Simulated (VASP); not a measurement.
# K3Na (Pm-3m) in VASP: notebook, part 3 of 3

VASP 6.6.1. The steps go on from the part before.

**4. Single point, PBEsol**

This run uses another cell than the first one, of 63.31 Å³/atom.

Contents of INCAR:

```
SYSTEM = K3Na
PREC = Accurate
ENCUT = 520
EDIFF = 1E-6
ISMEAR = 1
SIGMA = 0.2
LREAL = .False.
LASPH = .True.
NELM = 60
ALGO = Normal
ISIF = 2
LWAVE = .False.
LCHARG = .True.
GGA = PS
LELF = .True.
LVHAR = .True.
NBANDS = 25
```

Contents of KPOINTS:

```
regular mesh
0
Gamma
  4 4 4
  0 0 0
```

Contents of POSCAR:

```
K3Na
1.0
    6.3265745777      0.0000000000      0.0000000000
    0.0000000000      6.3265745777      0.0000000000
    0.0000000000      0.0000000000      6.3265745777
K Na
3 1
Direct
    0.0000000000      0.5000000000      0.5000000000
    0.5000000000      0.0000000000      0.5000000000
    0.5000000000      0.5000000000      0.0000000000
    0.0000000000      0.0000000000      0.0000000000
```

Potentials or basis: VASP PAW PBE potentials, release 64 (K_sv, Na_pv).

Run with:

```console
$ cat potpaw_PBE.64/K_sv/POTCAR potpaw_PBE.64/Na_pv/POTCAR > POTCAR
$ mpirun -np 1 vasp_std > vasp.out
```

OUTCAR:

```text
SYSTEM = K3Na
   PREC = Accurate
   ENCUT = 520
   EDIFF = 1E-6
   ISMEAR = 1
   LREAL = .False.
   LASPH = .True.
   NELM = 60
   ISIF = 2
   GGA = PS

 ion  position               nearest neighbor table
   1  0.000  0.500  0.500-
   2  0.500  0.000  0.500-
   3  0.500  0.500  0.000-
   4  0.000  0.000  0.000-

  LATTYP: Found a simple cubic cell.
 ALAT       =     6.3265745777

  Lattice vectors:

 A1 = (   6.3265745777,   0.0000000000,   0.0000000000)
 A2 = (   0.0000000000,   6.3265745777,   0.0000000000)
 A3 = (   0.0000000000,   0.0000000000,   6.3265745777)

Analysis of symmetry for initial positions (statically):
=====================================================================
 Subroutine PRICEL returns:
 Original cell was already a primitive cell.

 Routine SETGRP: Setting up the symmetry group for a
 simple cubic supercell.

 Subroutine GETGRP returns: Found 48 space group operations
 (whereof 48 operations were pure point group operations)
 out of a pool of 48 trial point group operations.

The static configuration has the point symmetry O_h .

Analysis of symmetry for dynamics (positions and initial velocities):
=====================================================================
 Subroutine PRICEL returns:
 Original cell was already a primitive cell.

 Routine SETGRP: Setting up the symmetry group for a
 simple cubic supercell.

 Subroutine GETGRP returns: Found 48 space group operations
 (whereof 48 operations were pure point group operations)
 out of a pool of 48 trial point group operations.

The dynamic configuration has the point symmetry O_h .

 Subroutine INISYM returns: Found 48 space group operations
 (whereof 48 operations are pure point group operations),
 and found     1 'primitive' translations

----------------------------------------------------------------------------------------

                                     Primitive cell

  volume of cell :     253.2246

  direct lattice vectors                    reciprocal lattice vectors
     6.326574578  0.000000000  0.000000000     0.158063418  0.000000000  0.000000000
     0.000000000  6.326574578  0.000000000     0.000000000  0.158063418  0.000000000
     0.000000000  0.000000000  6.326574578     0.000000000  0.000000000  0.158063418

  length of vectors
     6.326574578  6.326574578  6.326574578     0.158063418  0.158063418  0.158063418

  position of ions in fractional coordinates (direct lattice)
     0.000000000  0.500000000  0.500000000
     0.500000000  0.000000000  0.500000000
     0.500000000  0.500000000  0.000000000
     0.000000000  0.000000000  0.000000000

  ion indices of the primitive-cell ions
   primitive index   ion index
                 1           1
                 2           2
                 3           3
                 4           4

----------------------------------------------------------------------------------------

 KPOINTS: regular mesh

Automatic generation of k-mesh.
 Grid dimensions read from file:
 generate k-points for:    4    4    4

 Generating k-lattice:

  Cartesian coordinates                     Fractional coordinates (reciprocal lattice)
     0.039515854  0.000000000  0.000000000     0.250000000  0.000000000  0.000000000
     0.000000000  0.039515854  0.000000000     0.000000000  0.250000000  0.000000000
     0.000000000  0.000000000  0.039515854     0.000000000  0.000000000  0.250000000

  Length of vectors
     0.039515854  0.039515854  0.039515854

  Shift w.r.t. Gamma in fractional coordinates (k-lattice)
     0.000000000  0.000000000  0.000000000

 Subroutine IBZKPT returns following result:
 ===========================================

 Found     10 irreducible k-points:

 Following reciprocal coordinates:
            Coordinates               Weight
  0.000000  0.000000  0.000000      1.000000
  0.250000  0.000000  0.000000      6.000000
  0.500000  0.000000  0.000000      3.000000
  0.250000  0.250000  0.000000     12.000000
  0.500000  0.250000  0.000000     12.000000
  0.500000  0.500000  0.000000      3.000000
  0.250000  0.250000  0.250000      8.000000
  0.500000  0.250000  0.250000     12.000000
  0.500000  0.500000  0.250000      6.000000
  0.500000  0.500000  0.500000      1.000000
   k-points           NKPTS =     10   k-points in BZ     NKDIM =     10   number of bands    NBANDS=     25
   number of dos      NEDOS =    301   number of ions     NIONS =      4
   total plane-waves  NPLWV = 110592
   dimension x,y,z NGX =    48 NGY =   48 NGZ =   48
   dimension x,y,z NGXF=    96 NGYF=   96 NGZF=   96
   ions per type =               3   1
   NGX,Y,Z   is equivalent  to a cutoff of  12.61, 12.61, 12.61 a.u.
   NGXF,Y,Z  is equivalent  to a cutoff of  25.23, 25.23, 25.23 a.u.
 SYSTEM =  K3Na
   PREC   = accura    normal or accurate (medium, high low for compatibility)
   ISTART =      0    job   : 0-new  1-cont  2-samecut
   ICHARG =      2    charge: 1-file 2-atom 10-const
   ISPIN  =      1    spin polarized calculation?
   LNONCOLLINEAR =      F non collinear calculations
   LSORBIT =      F    spin-orbit coupling
   LASPH  =      T    aspherical Exc in radial PAW
   ENCUT  =  520.0 eV  38.22 Ry    6.18 a.u.  11.76 11.76 11.76*2*pi/ulx,y,z
   NELM   =     60;   NELMIN=  2; NELMDL= -5     # of ELM steps
   EDIFF  = 0.1E-05   stopping-criterion for ELM
   LREAL  =      F    real-space projection
   EDIFFG = 0.1E-04   stopping-criterion for IOM
   NSW    =      0    number of steps for IOM
   IBRION =     -1    ionic relax: 0-MD 1-quasi-New 2-CG
   NFREE  =      0    steps in history (QN), initial steepest desc. (CG)
   ISIF   =      2    stress and relaxation
   ISYM   =      2    0-nonsym 1-usesym 2-fastsym
   POTIM  = 0.5000    time-step for ionic-motion
   TEBEG  =    0.0;   TEEND  =   0.0 temperature during run
   PSTRESS=    0.0 pullay stress
   NELECT =      34.0000    total number of electrons
   NUPDOWN=      -1.0000    fix difference up-down
   EMIN   =  10.00;   EMAX   =-10.00  energy-range for DOS
   EFERMI =   0.00;   METHOD = LEGACY
   ISMEAR =     1;   SIGMA  =   0.20  broadening in eV -4-tet -1-fermi 0-gaus
   EFERMI_NEDOS =   21; number of points for ismear=-14 and -15
   IALGO  =     38    algorithm
   IMIX   =      4    mixing-type and parameters
     AMIX     =   0.40;   BMIX     =  1.00
     AMIX_MAG =   1.60;   BMIX_MAG =  1.00
  volume/ion in A,a.u.               =      63.31       427.21
  Fermi-wavevector in a.u.,A,eV,Ry     =   0.838299  1.584156  9.561439  0.702746
  Thomas-Fermi vector in A             =   1.952331
   LORBIT       =      0    0 simple, 1 ext, 2 COOP (PROOUT), +10 PAW based schemes
   GGA     = PS    functional components
   LHFCALC =     F    Hartree Fock is set to
   AEXX    =    0.0000 exact exchange contribution
   IVDW    =     0    specifies the selected vdW correction
   LEPSILON=     F    determine dielectric tensor
   LRPA    =     F    only Hartree local field effects (RPA)
 non-spin polarized calculation
 Methfessel and Paxton  Order N= 1 SIGMA  =   0.20
  energy-cutoff  :      520.00
  volume of cell :      253.22
 maximum number of plane-waves:      6859
 NGX is ok and might be reduce to    48
   NGX = 23   NGY = 23   NGZ = 23

 number of electron      33.9999993 magnetization

 Free energy of the ion-electron system (eV)
  ---------------------------------------------------
  ext. energy  EPLUGINS =         0.00000000
  ---------------------------------------------------
  free energy    TOTEN  =        -4.67942515 eV

  energy without entropy =       -4.66449695  energy(sigma->0) =       -4.67444908

 E-fermi :  -0.0875     XC(G=0):  -5.8745

 val. band max:       -0.1120760963   @ k =   0.2500   0.2500   0.0000
 cond. band min:      -0.0851658700   @ k =   0.5000   0.5000   0.2500
 fundamental gap:      0.0269102263
 Fermi energy:        -0.0875241633

 k-point     1 :       0.0000    0.0000    0.0000
  band No.  band energies     occupation
      1     -32.0087      2.00000
      2     -32.0010      2.00000
      3     -32.0010      2.00000
      4     -25.1344      2.00000
      5     -25.1344      2.00000
      6     -25.1344      2.00000
[... 17 lines left out ...]
     24       2.6216     -0.00000
     25       2.6216     -0.00000
[... 229 lines left out ...]
      3     -32.0035      2.00000
      4     -25.1344      2.00000
      5     -25.1344      2.00000
      6     -25.1344      2.00000
[... 17 lines left out ...]
     24       4.1479      0.00000
     25       4.1537      0.00000

------------------------ aborting loop because EDIFF is reached ----------------------------------------

  FORCE on cell =-STRESS in cart. coord.  units (eV):
  Direction    XX          YY          ZZ          XY          YZ          ZX
  --------------------------------------------------------------------------------------
  -------------------------------------------------------------------------------------
  Total       -0.2053225     -0.2053225     -0.2053225      0.0000000     -0.0000000     -0.0000000
  in kB       -1.2990958     -1.2990958     -1.2990958      0.0000000     -0.0000000     -0.0000000
  external PRESSURE =      -1.2990958 kB  Pullay stress =       0.0000000 kB

 VOLUME and BASIS-vectors are now :
 -----------------------------------------------------------------------------
  energy-cutoff  :      520.00
  volume of cell :      253.22
      direct lattice vectors                 reciprocal lattice vectors
     6.326574578  0.000000000  0.000000000     0.158063418  0.000000000  0.000000000
     0.000000000  6.326574578  0.000000000     0.000000000  0.158063418  0.000000000
     0.000000000  0.000000000  6.326574578     0.000000000  0.000000000  0.158063418

 POSITION                                       TOTAL-FORCE (eV/Angst)
 -----------------------------------------------------------------------------------
      0.00000      3.16329      3.16329         0.000000      0.000000      0.000000
      3.16329      0.00000      3.16329         0.000000      0.000000      0.000000
      3.16329      3.16329      0.00000         0.000000      0.000000      0.000000
      0.00000      0.00000      0.00000         0.000000      0.000000      0.000000
 -----------------------------------------------------------------------------------
    total drift:                                0.000000     -0.000000     -0.000000

  FREE ENERGIE OF THE ION-ELECTRON SYSTEM (eV)
  ---------------------------------------------------
  free  energy   TOTEN  =        -4.6794251488 eV

  energy  without entropy=       -4.6644969539  energy(sigma->0) =       -4.67444908
```

OSZICAR:

```text
N       E                     dE             d eps       ncg     rms          rms(c)
DAV:   1     0.255940673543E+03    0.25594E+03   -0.14621E+04   540   0.110E+03
DAV:   2     0.156139757355E+02   -0.24033E+03   -0.23510E+03   548   0.329E+02
DAV:   3    -0.359301658458E+01   -0.19207E+02   -0.18704E+02   807   0.790E+01
DAV:   4    -0.463413119769E+01   -0.10411E+01   -0.10305E+01   743   0.162E+01
DAV:   5    -0.469222179482E+01   -0.58091E-01   -0.58077E-01   799   0.273E+00    0.374E+00
DAV:   6    -0.468247064093E+01    0.97512E-02   -0.21276E-02   686   0.936E-01    0.245E+00
DAV:   7    -0.467944781957E+01    0.30228E-02   -0.32589E-02   782   0.929E-01    0.220E-01
DAV:   8    -0.467939708048E+01    0.50739E-04   -0.49418E-03   684   0.497E-01    0.702E-02
DAV:   9    -0.467941634662E+01   -0.19266E-04   -0.23099E-04   791   0.968E-02    0.357E-02
DAV:  10    -0.467942544105E+01   -0.90944E-05   -0.17234E-05   636   0.263E-02    0.716E-03
DAV:  11    -0.467942514880E+01    0.29225E-06   -0.21833E-06   612   0.109E-02
   1 F= -.46794251E+01 E0= -.46744491E+01  d E =-.149282E-01
```

stdout:

```text
POSCAR found type information on POSCAR K Na
 POSCAR found :  2 types and       4 ions
 scaLAPACK will be used
 -----------------------------------------------------------------------------
|                                                                             |
|                                                                             |
|     You enforced a specific xc type in the INCAR file but a different       |
|     I HOPE YOU KNOW WHAT YOU ARE DOING!                                     |
|                                                                             |
 -----------------------------------------------------------------------------

 LDA part: xc-table for (Slater+PW92), standard interpolation
 POSCAR, INCAR and KPOINTS ok, starting setup
 FFT: planning ... GRIDC
 FFT: planning ... GRID_SOFT
 FFT: planning ... GRID
 WAVECAR not read
 entering main loop
```

It took 23 s on 1 thread of Intel Xeon 6975P-C (Granite Rapids), shared host; peak memory 0.3 GiB.

Results:

* Free energy: -4.6794 eV
* Pressure: -0.1 GPa
* Band gap on the k mesh: zero (bands 17 and 18 overlap by 0.99 eV)

Caveat: the PAW data sets were made with another functional, which shifts forces and pressure a little.

**5. Overview**

```tsv
cell	gap on the mesh (eV)	pressure (GPa)
a = 6.239 Å, 4 atoms	none	0.0
a = 6.283 Å, 4 atoms	none	0.0
a = 6.327 Å, 4 atoms	none	-0.1
```

Alike in all rows: task single point; level PBEsol; potentials or basis VASP PAW PBE potentials, release 64 (K_sv, Na_pv); no spin polarisation; k mesh 4 × 4 × 4; cutoff (eV) 520; smearing methfessel-paxton 0.2 eV.

Caveats: the PAW data sets were made with another functional, which shifts forces and pressure a little.

Absolute energies hang on the potentials; compare differences alone.

The gap in the log of VASP goes by the Fermi energy; the results here count the filled bands.